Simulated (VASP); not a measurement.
# YSi11O23 (a cell with a defect) in VASP: single point with HSE06

Aim: the single point of YSi11O23 (a cell with a defect) with HSE06.

All numbers are computed with VASP 6.6.1; they aren't measurements. Logs are shortened: lines on timing, memory, paths and dates and some standing lists are left out, and cuts for length are marked.

### 1 The cell of the first run

The cell holds a defect, 35 atoms: a = 7.454 Å, b = 7.454 Å, c = 10.042 Å, α = 70.32°, β = 70.32°, γ = 71.37°.

### 2 Single point, HSE06

POSCAR

```
YSi11O23
1.0
   -2.5104095100      4.3481568300      5.5092742100
    5.0208190300      0.0000000000      5.5092742100
    5.0208190300      8.6963136500      0.0000000000
Si O Y
11 23 1
Direct
    0.4349011100      0.9051048600      0.0345613600
    0.8748545200      0.4446836900      0.2897613900
    0.0149889500      0.0303576400      0.2480119500
    0.4954042500      0.4964645500      0.0087997500
   -0.1227617500      0.6865309200      0.5046255700
    0.6063442800      0.0720294300      0.1931223600
    0.4307752600      0.8599136200      0.5273914600
    0.9244989000      0.4104192300      0.8053473100
    0.0209132400     -0.0085851900      0.7398835600
    0.0974584200      0.5783505700      0.9623144600
    0.6241522600      0.0115698200      0.6843849600
   -0.1276191800      0.5360962900      0.4220060000
    0.5945348400      0.9522252100      0.0886782300
    0.0190965200      0.8300414000      0.3885097100
    0.4946212400      0.3007740200      0.1446685900
    0.2155922200      0.0112063900      0.1162641600
    0.6543843100      0.4703226800      0.2913462900
    0.5125129700      0.1986085100      0.5870727600
    0.8334520300      1.0519723900      0.1834932000
    0.4393444700      0.6724124300      0.0880564400
    0.9911278600      0.2108122000      0.3149881100
    0.4860045300     -0.0010510000      0.3631532700
    1.0025675900      0.5603750200      0.1362735900
    0.0518628200      0.4239708600      0.9019342800
    0.6479886500      0.8242380900      0.5875408700
    0.0198724300      0.8041750900      0.8789207200
    0.2379999400     -0.0178149700      0.6234301900
    0.6969835800      0.4921519500      0.8797394400
    0.3339872500      0.5262014900      0.9246836400
    0.8528283200      0.9964679200      0.6653739600
    0.4110656300      0.6504606800      0.5401436800
    0.9663643000      0.1902430900      0.7919821100
    0.4972982700     -0.0401015700      0.8540376700
    0.9832844100      0.5541320900      0.6362437200
    0.3942250600      0.4506142400      0.4450287300
```

INCAR.step1

```
SYSTEM = YSi11O23
PREC = Accurate
ENCUT = 520
EDIFF = 1E-5
ISMEAR = -1
SIGMA = 0.01
LREAL = Auto
LASPH = .True.
NELM = 120
ALGO = Normal
ISIF = 2
LWAVE = .True.
NBANDS = 120
GGA = PE
NELECT = 192.0
GGA_COMPAT = .False.
```

INCAR.step2

```
SYSTEM = YSi11O23
PREC = Accurate
ENCUT = 520
EDIFF = 1E-6
ISMEAR = -1
SIGMA = 0.01
LREAL = Auto
LASPH = .True.
NELM = 120
ALGO = Normal
ISIF = 2
LWAVE = .False.
LCHARG = .True.
GGA = PE
LHFCALC = .True.
HFSCREEN = 0.2079
PRECFOCK = Fast
LELF = .True.
LVHAR = .True.
NBANDS = 120
ISTART = 1
NELECT = 192.0
GGA_COMPAT = .False.
```

KPOINTS

```
Automatic mesh
0
Gamma
  1 1 1
  0.25 0.25 0.25
```

Potentials or basis: VASP PAW PBE potentials, release 64 (Si, O, Y_sv).

Run with:

```bash
cat potpaw_PBE.64/Si/POTCAR potpaw_PBE.64/O/POTCAR potpaw_PBE.64/Y_sv/POTCAR > POTCAR
cp INCAR.step1 INCAR
mpirun -np 1 vasp_std > vasp.out
cp INCAR.step2 INCAR
mpirun -np 1 vasp_std > vasp.out
```

OUTCAR:

```text
SYSTEM = YSi11O23
   PREC = Accurate
   ENCUT = 520
   EDIFF = 1E-6
   ISMEAR = -1
   LREAL = Auto
   LASPH = .True.
   NELM = 120
   ISIF = 2
   GGA = PE
   LHFCALC = .True.
   HFSCREEN = 0.2079
   PRECFOCK = Fast
   ISTART = 1
   NELECT = 192.0

 ion  position               nearest neighbor table
   1  0.435  0.905  0.035-  20 1.63  13 1.63  16 1.64  33 1.65   4 3.02   6 3.07
   2  0.875  0.445  0.290-  17 1.59  23 1.63  21 1.66  12 1.68   3 3.05  10 3.12  35 3.38
   3  0.015  0.030  0.248-  19 1.63  16 1.63  21 1.63  14 1.67   2 3.05   5 3.12
   4  0.495  0.496  0.009-  29 1.61  28 1.62  15 1.63  20 1.63  10 3.00   1 3.02   6 3.09
   5  0.877  0.687  0.505-  12 1.62  34 1.63  14 1.64  25 1.78   8 3.09   3 3.12   7 3.12  35 3.62

   6  0.606  0.072  0.193-  19 1.62  15 1.63  13 1.63  22 1.63   1 3.07   4 3.09
   7  0.431  0.860  0.527-  31 1.57  22 1.62  27 1.63  25 1.83  11 3.10   5 3.12  35 3.53
   8  0.924  0.410  0.805-  28 1.61  24 1.61  32 1.61  34 1.67  10 3.07   5 3.09
   9  0.021  0.991  0.740-  26 1.61  32 1.62  27 1.64  30 1.65  11 3.14  10 3.15
  10  0.097  0.578  0.962-  29 1.62  26 1.62  23 1.62  24 1.63   4 3.00   8 3.07   2 3.12   9 3.15

  11  0.624  0.012  0.684-  18 1.57  30 1.62  33 1.63  25 1.89   7 3.10   9 3.14  35 3.65
  12  0.872  0.536  0.422-   5 1.62   2 1.68
  13  0.595  0.952  0.089-   6 1.63   1 1.63
  14  0.019  0.830  0.389-   5 1.64   3 1.67
  15  0.495  0.301  0.145-   6 1.63   4 1.63
  16  0.216  0.011  0.116-   3 1.63   1 1.64
  17  0.654  0.470  0.291-   2 1.59  35 2.04
  18  0.513  0.199  0.587-  11 1.57  35 2.08
  19  0.833  0.052  0.183-   6 1.62   3 1.63
  20  0.439  0.672  0.088-   1 1.63   4 1.63
  21  0.991  0.211  0.315-   3 1.63   2 1.66
  22  0.486  0.999  0.363-   7 1.62   6 1.63
  23  0.003  0.560  0.136-  10 1.62   2 1.63
  24  0.052  0.424  0.902-   8 1.61  10 1.63
  25  0.648  0.824  0.588-   5 1.78   7 1.83  11 1.89
  26  0.020  0.804  0.879-   9 1.61  10 1.62
  27  0.238  0.982  0.623-   7 1.63   9 1.64
  28  0.697  0.492  0.880-   8 1.61   4 1.62
  29  0.334  0.526  0.925-   4 1.61  10 1.62
  30  0.853  0.996  0.665-  11 1.62   9 1.65
  31  0.411  0.650  0.540-   7 1.57  35 2.07
  32  0.966  0.190  0.792-   8 1.61   9 1.62
  33  0.497  0.960  0.854-  11 1.63   1 1.65
  34  0.983  0.554  0.636-   5 1.63   8 1.67  35 3.03
  35  0.394  0.451  0.445-  17 2.04  31 2.07  18 2.08  34 3.03   2 3.38   7 3.53   5 3.62  11 3.65

  LATTYP: Found a base centered monoclinic cell.
 ALAT       =    12.1085520629
 B/A-ratio  =     0.7181959996
 C/A-ratio  =     0.8293013073
 COS(beta)  =    -0.4146506542

  Lattice vectors:

 A1 = (   2.5104095100,  -4.3481568300,  -5.5092742100)
 A2 = (  -5.0208190300,   0.0000000000,  -5.5092742100)
 A3 = (   5.0208190300,   8.6963136500,   0.0000000000)

Analysis of symmetry for initial positions (statically):
=====================================================================
 Subroutine PRICEL returns:
 Original cell was already a primitive cell.

 Routine SETGRP: Setting up the symmetry group for a
 base centered monoclinic supercell.

 Subroutine GETGRP returns: Found  1 space group operations
 (whereof  1 operations were pure point group operations)
 out of a pool of  4 trial point group operations.

The static configuration has the point symmetry C_1 .

Analysis of symmetry for dynamics (positions and initial velocities):
=====================================================================
 Subroutine PRICEL returns:
 Original cell was already a primitive cell.

 Routine SETGRP: Setting up the symmetry group for a
 base centered monoclinic supercell.

 Subroutine GETGRP returns: Found  1 space group operations
 (whereof  1 operations were pure point group operations)
 out of a pool of  4 trial point group operations.

The dynamic configuration has the point symmetry C_1 .

 Subroutine INISYM returns: Found  1 space group operations
 (whereof  1 operations are pure point group operations),
 and found     1 'primitive' translations

----------------------------------------------------------------------------------------

                                     Primitive cell

  volume of cell :     481.0987

  direct lattice vectors                    reciprocal lattice vectors
    -2.510409510  4.348156830  5.509274210    -0.099585346  0.057495626  0.090756056
     5.020819030  0.000000000  5.509274210     0.099585346 -0.057495626  0.090756056
     5.020819030  8.696313650  0.000000000     0.049792673  0.086243439 -0.045378028

  length of vectors
     7.453906764  7.453906764 10.041638055     0.146491126  0.146491126  0.109436770

  position of ions in fractional coordinates (direct lattice)
     0.434901110  0.905104860  0.034561360
     0.874854520  0.444683690  0.289761390
     0.014988950  0.030357640  0.248011950
     0.495404250  0.496464550  0.008799750
     0.877238250  0.686530920  0.504625570
     0.606344280  0.072029430  0.193122360
[... 27 lines left out ...]
     0.983284410  0.554132090  0.636243720
     0.394225060  0.450614240  0.445028730

  ion indices of the primitive-cell ions
   primitive index   ion index
                 1           1
                 2           2
                 3           3
                 4           4
                 5           5
                 6           6
[... 27 lines left out ...]
                34          34
                35          35

----------------------------------------------------------------------------------------

 KPOINTS: Automatic mesh

Automatic generation of k-mesh.
 Grid dimensions read from file:
 generate k-points for:    1    1    1

 Generating k-lattice:

  Cartesian coordinates                     Fractional coordinates (reciprocal lattice)
    -0.099585346  0.057495626  0.090756056     1.000000000  0.000000000  0.000000000
     0.099585346 -0.057495626  0.090756056    -0.000000000  1.000000000  0.000000000
     0.049792673  0.086243439 -0.045378028     0.000000000  0.000000000  1.000000000

  Length of vectors
     0.146491126  0.146491126  0.109436770

  Shift w.r.t. Gamma in fractional coordinates (k-lattice)
     0.250000000  0.250000000  0.250000000

 Subroutine IBZKPT returns following result:
 ===========================================

 Found      1 irreducible k-points:

 Following reciprocal coordinates:
            Coordinates               Weight
  0.250000  0.250000  0.250000      2.000000
   k-points           NKPTS =      1   k-points in BZ     NKDIM =      2   number of bands    NBANDS=    120
   number of dos      NEDOS =    301   number of ions     NIONS =     35
   total plane-waves  NPLWV = 250880
   dimension x,y,z NGX =    56 NGY =   56 NGZ =   80
   dimension x,y,z NGXF=   112 NGYF=  112 NGZF=  160
   ions per type =              11  23   1
   NGX,Y,Z   is equivalent  to a cutoff of  12.49, 12.49, 13.24 a.u.
   NGXF,Y,Z  is equivalent  to a cutoff of  24.98, 24.98, 26.49 a.u.
 SYSTEM =  YSi11O23
   PREC   = accura    normal or accurate (medium, high low for compatibility)
   ISTART =      1    job   : 0-new  1-cont  2-samecut
   ICHARG =      0    charge: 1-file 2-atom 10-const
   ISPIN  =      1    spin polarized calculation?
   LNONCOLLINEAR =      F non collinear calculations
   LSORBIT =      F    spin-orbit coupling
   LASPH  =      T    aspherical Exc in radial PAW
   ENCUT  =  520.0 eV  38.22 Ry    6.18 a.u.  13.86 13.86 18.67*2*pi/ulx,y,z
   NELM   =    120;   NELMIN=  2; NELMDL=  0     # of ELM steps
   EDIFF  = 0.1E-05   stopping-criterion for ELM
   LREAL  =      T    real-space projection
   EDIFFG = 0.1E-04   stopping-criterion for IOM
   NSW    =      0    number of steps for IOM
   IBRION =     -1    ionic relax: 0-MD 1-quasi-New 2-CG
   NFREE  =      0    steps in history (QN), initial steepest desc. (CG)
   ISIF   =      2    stress and relaxation
   ISYM   =      3    0-nonsym 1-usesym 2-fastsym
   POTIM  = 0.5000    time-step for ionic-motion
   TEBEG  =    0.0;   TEEND  =   0.0 temperature during run
   PSTRESS=    0.0 pullay stress
   NELECT =     192.0000    total number of electrons
   NUPDOWN=      -1.0000    fix difference up-down
   EMIN   =  10.00;   EMAX   =-10.00  energy-range for DOS
   EFERMI =   0.00;   METHOD = LEGACY
   ISMEAR =    -1;   SIGMA  =   0.01  broadening in eV -4-tet -1-fermi 0-gaus
   EFERMI_NEDOS =   21; number of points for ismear=-14 and -15
   IALGO  =     38    algorithm
   IMIX   =      1    mixing-type and parameters
     AMIX     =   0.40;   BMIX     =  1.00
     AMIX_MAG =   1.60;   BMIX_MAG =  1.00
  volume/ion in A,a.u.               =      13.75        92.76
  Fermi-wavevector in a.u.,A,eV,Ry     =   1.205306  2.277697 19.766023  1.452762
  Thomas-Fermi vector in A             =   2.341006
   LORBIT       =      0    0 simple, 1 ext, 2 COOP (PROOUT), +10 PAW based schemes
   GGA     = PE    functional components
   LHFCALC =     T    Hartree Fock is set to
   PRECFOCK=fast      Normal, Fast or Accurate (Low or Medium for compatibility)
   ENCUT4O =  -1.0   cutoff for four orbital integrals eV
   NKREDX  =     1    reduce k-point grid by
   NKREDY  =     1    reduce k-point grid by
   NKREDZ  =     1    reduce k-point grid by
   AEXX    =    0.2500 exact exchange contribution
   HFSCREEN=    0.2079 screening length (either q_TF or 0.3 A-1)
   HFSCREENC=   0.2079 screening length for correlation (either q_TF or 0.3 A-1)
   ENCUTFOCK=  -1.0 apply spherical cutoff to Coloumb kernel
   IVDW    =     0    specifies the selected vdW correction
   LEPSILON=     F    determine dielectric tensor
   LRPA    =     F    only Hartree local field effects (RPA)
 non-spin polarized calculation
  energy-cutoff  :      520.00
  volume of cell :      481.10
 maximum number of plane-waves:     12934
 NGX is ok and might be reduce to    56
  NGX = 30; NGY = 30; NGZ = 40

 number of electron     192.0000000 magnetization

 Free energy of the ion-electron system (eV)
  ---------------------------------------------------
  ext. energy  EPLUGINS =         0.00000000
  ---------------------------------------------------
  free energy    TOTEN  =      -342.59769052 eV

  energy without entropy =     -342.59769052  energy(sigma->0) =     -342.59769052

 E-fermi :   0.1835     XC(G=0):  -7.3397

 val. band max:       -0.0991901351   @ k =   0.2500   0.2500   0.2500
 cond. band min:       6.4184067595   @ k =   0.2500   0.2500   0.2500
 fundamental gap:      6.5175968946
 Fermi energy:         0.1834536164

 k-point     1 :       0.2500    0.2500    0.2500
  band No.  band energies     occupation
      1     -42.4820      2.00000
      2     -21.7731      2.00000
      3     -21.6930      2.00000
      4     -21.6457      2.00000
      5     -21.5472      2.00000
      6     -21.0888      2.00000
[... 100 lines left out ...]
    107       9.5812      0.00000
    108       9.8387      0.00000
 [bands above 108 left out]

------------------------ aborting loop because EDIFF is reached ----------------------------------------

  FORCE on cell =-STRESS in cart. coord.  units (eV):
  Direction    XX          YY          ZZ          XY          YZ          ZX
  --------------------------------------------------------------------------------------
  -------------------------------------------------------------------------------------
  Total      -33.4205082    -21.8516125    -22.9421224     -7.0087474      0.8395850      3.2474879
  in kB     -111.2985443    -72.7712650    -76.4029324    -23.3408594      2.7960254     10.8149364
  external PRESSURE =     -86.8242472 kB  Pullay stress =       0.0000000 kB

 VOLUME and BASIS-vectors are now :
 -----------------------------------------------------------------------------
  energy-cutoff  :      520.00
  volume of cell :      481.10
      direct lattice vectors                 reciprocal lattice vectors
    -2.510409510  4.348156830  5.509274210    -0.099585346  0.057495626  0.090756056
     5.020819030  0.000000000  5.509274210     0.099585346 -0.057495626  0.090756056
     5.020819030  8.696313650  0.000000000     0.049792673  0.086243439 -0.045378028

 POSITION                                       TOTAL-FORCE (eV/Angst)
 -----------------------------------------------------------------------------------
      3.62611      2.19157      7.38246        -0.025383      0.027971     -0.028832
      1.49127      6.32386      7.26970         0.051529     -0.051196     -0.041470
      1.36001      2.22196      0.24983        -0.028642     -0.000626      0.035407
      1.29317      2.23062      5.46448         0.028043     -0.033565     -0.017509
      3.77835      8.20275      8.61523        -0.128367      0.092967      0.035396
     -0.19089      4.31593      3.73735         0.031796     -0.015949      0.018244
[... 27 lines left out ...]
      3.50821      9.80845      8.47005         0.150531     -0.155924     -0.301078
      3.50719      5.58426      4.65445        -0.046053      0.226120      0.162454
 -----------------------------------------------------------------------------------
    total drift:                                0.012191     -0.015761      0.006893

  FREE ENERGIE OF THE ION-ELECTRON SYSTEM (eV)
  ---------------------------------------------------
  free  energy   TOTEN  =      -342.5976905198 eV

  energy  without entropy=     -342.5976905198  energy(sigma->0) =     -342.59769052
```

Wall time 27 min (1 thread of Intel Xeon 8259CL, shared host); peak memory 0.74 GiB.

Results:

| Quantity | Value |
| --- | --- |
| Free energy | -342.5977 eV |
| Largest force | 0.535 eV/Å |

Forces in eV/Å, atoms in the order of the input:
```
Si  -0.025  0.028 -0.029
Si   0.052 -0.051 -0.041
Si  -0.029 -0.001  0.035
Si   0.028 -0.034 -0.018
Si  -0.128  0.093  0.035
Si   0.032 -0.016  0.018
Si   0.017 -0.080 -0.117
Si  -0.028  0.054 -0.020
Si   0.049  0.030  0.019
Si  -0.015  0.001  0.057
Si   0.115 -0.097  0.096
O    0.095 -0.083  0.190
O    0.375 -0.069 -0.146
O    0.170 -0.276 -0.225
O   -0.330 -0.099  0.154
O   -0.092  0.200 -0.126
O   -0.178  0.381  0.284
O   -0.262  0.362 -0.136
O    0.209  0.182 -0.119
O   -0.174 -0.326  0.196
O   -0.009 -0.421 -0.083
O   -0.196  0.130  0.011
O   -0.210 -0.099 -0.245
O    0.295 -0.268  0.095
O   -0.071 -0.140  0.110
O   -0.277 -0.079  0.073
O   -0.174  0.052 -0.244
O   -0.057  0.223 -0.082
O    0.353  0.298 -0.092
O    0.224  0.170 -0.165
O    0.266 -0.119  0.449
O   -0.017 -0.134  0.088
O   -0.111  0.120  0.117
O    0.151 -0.156 -0.301
Y   -0.046  0.226  0.162
```

Caveat: the k points lie up to 0.92 Å⁻¹ apart; the cell carries a net charge on a neutralising background, which shifts energy and pressure; the cell is charged against a uniform background, so pressure and absolute levels hang on convention; the PAW data sets were made with another functional, which shifts forces and pressure a little.
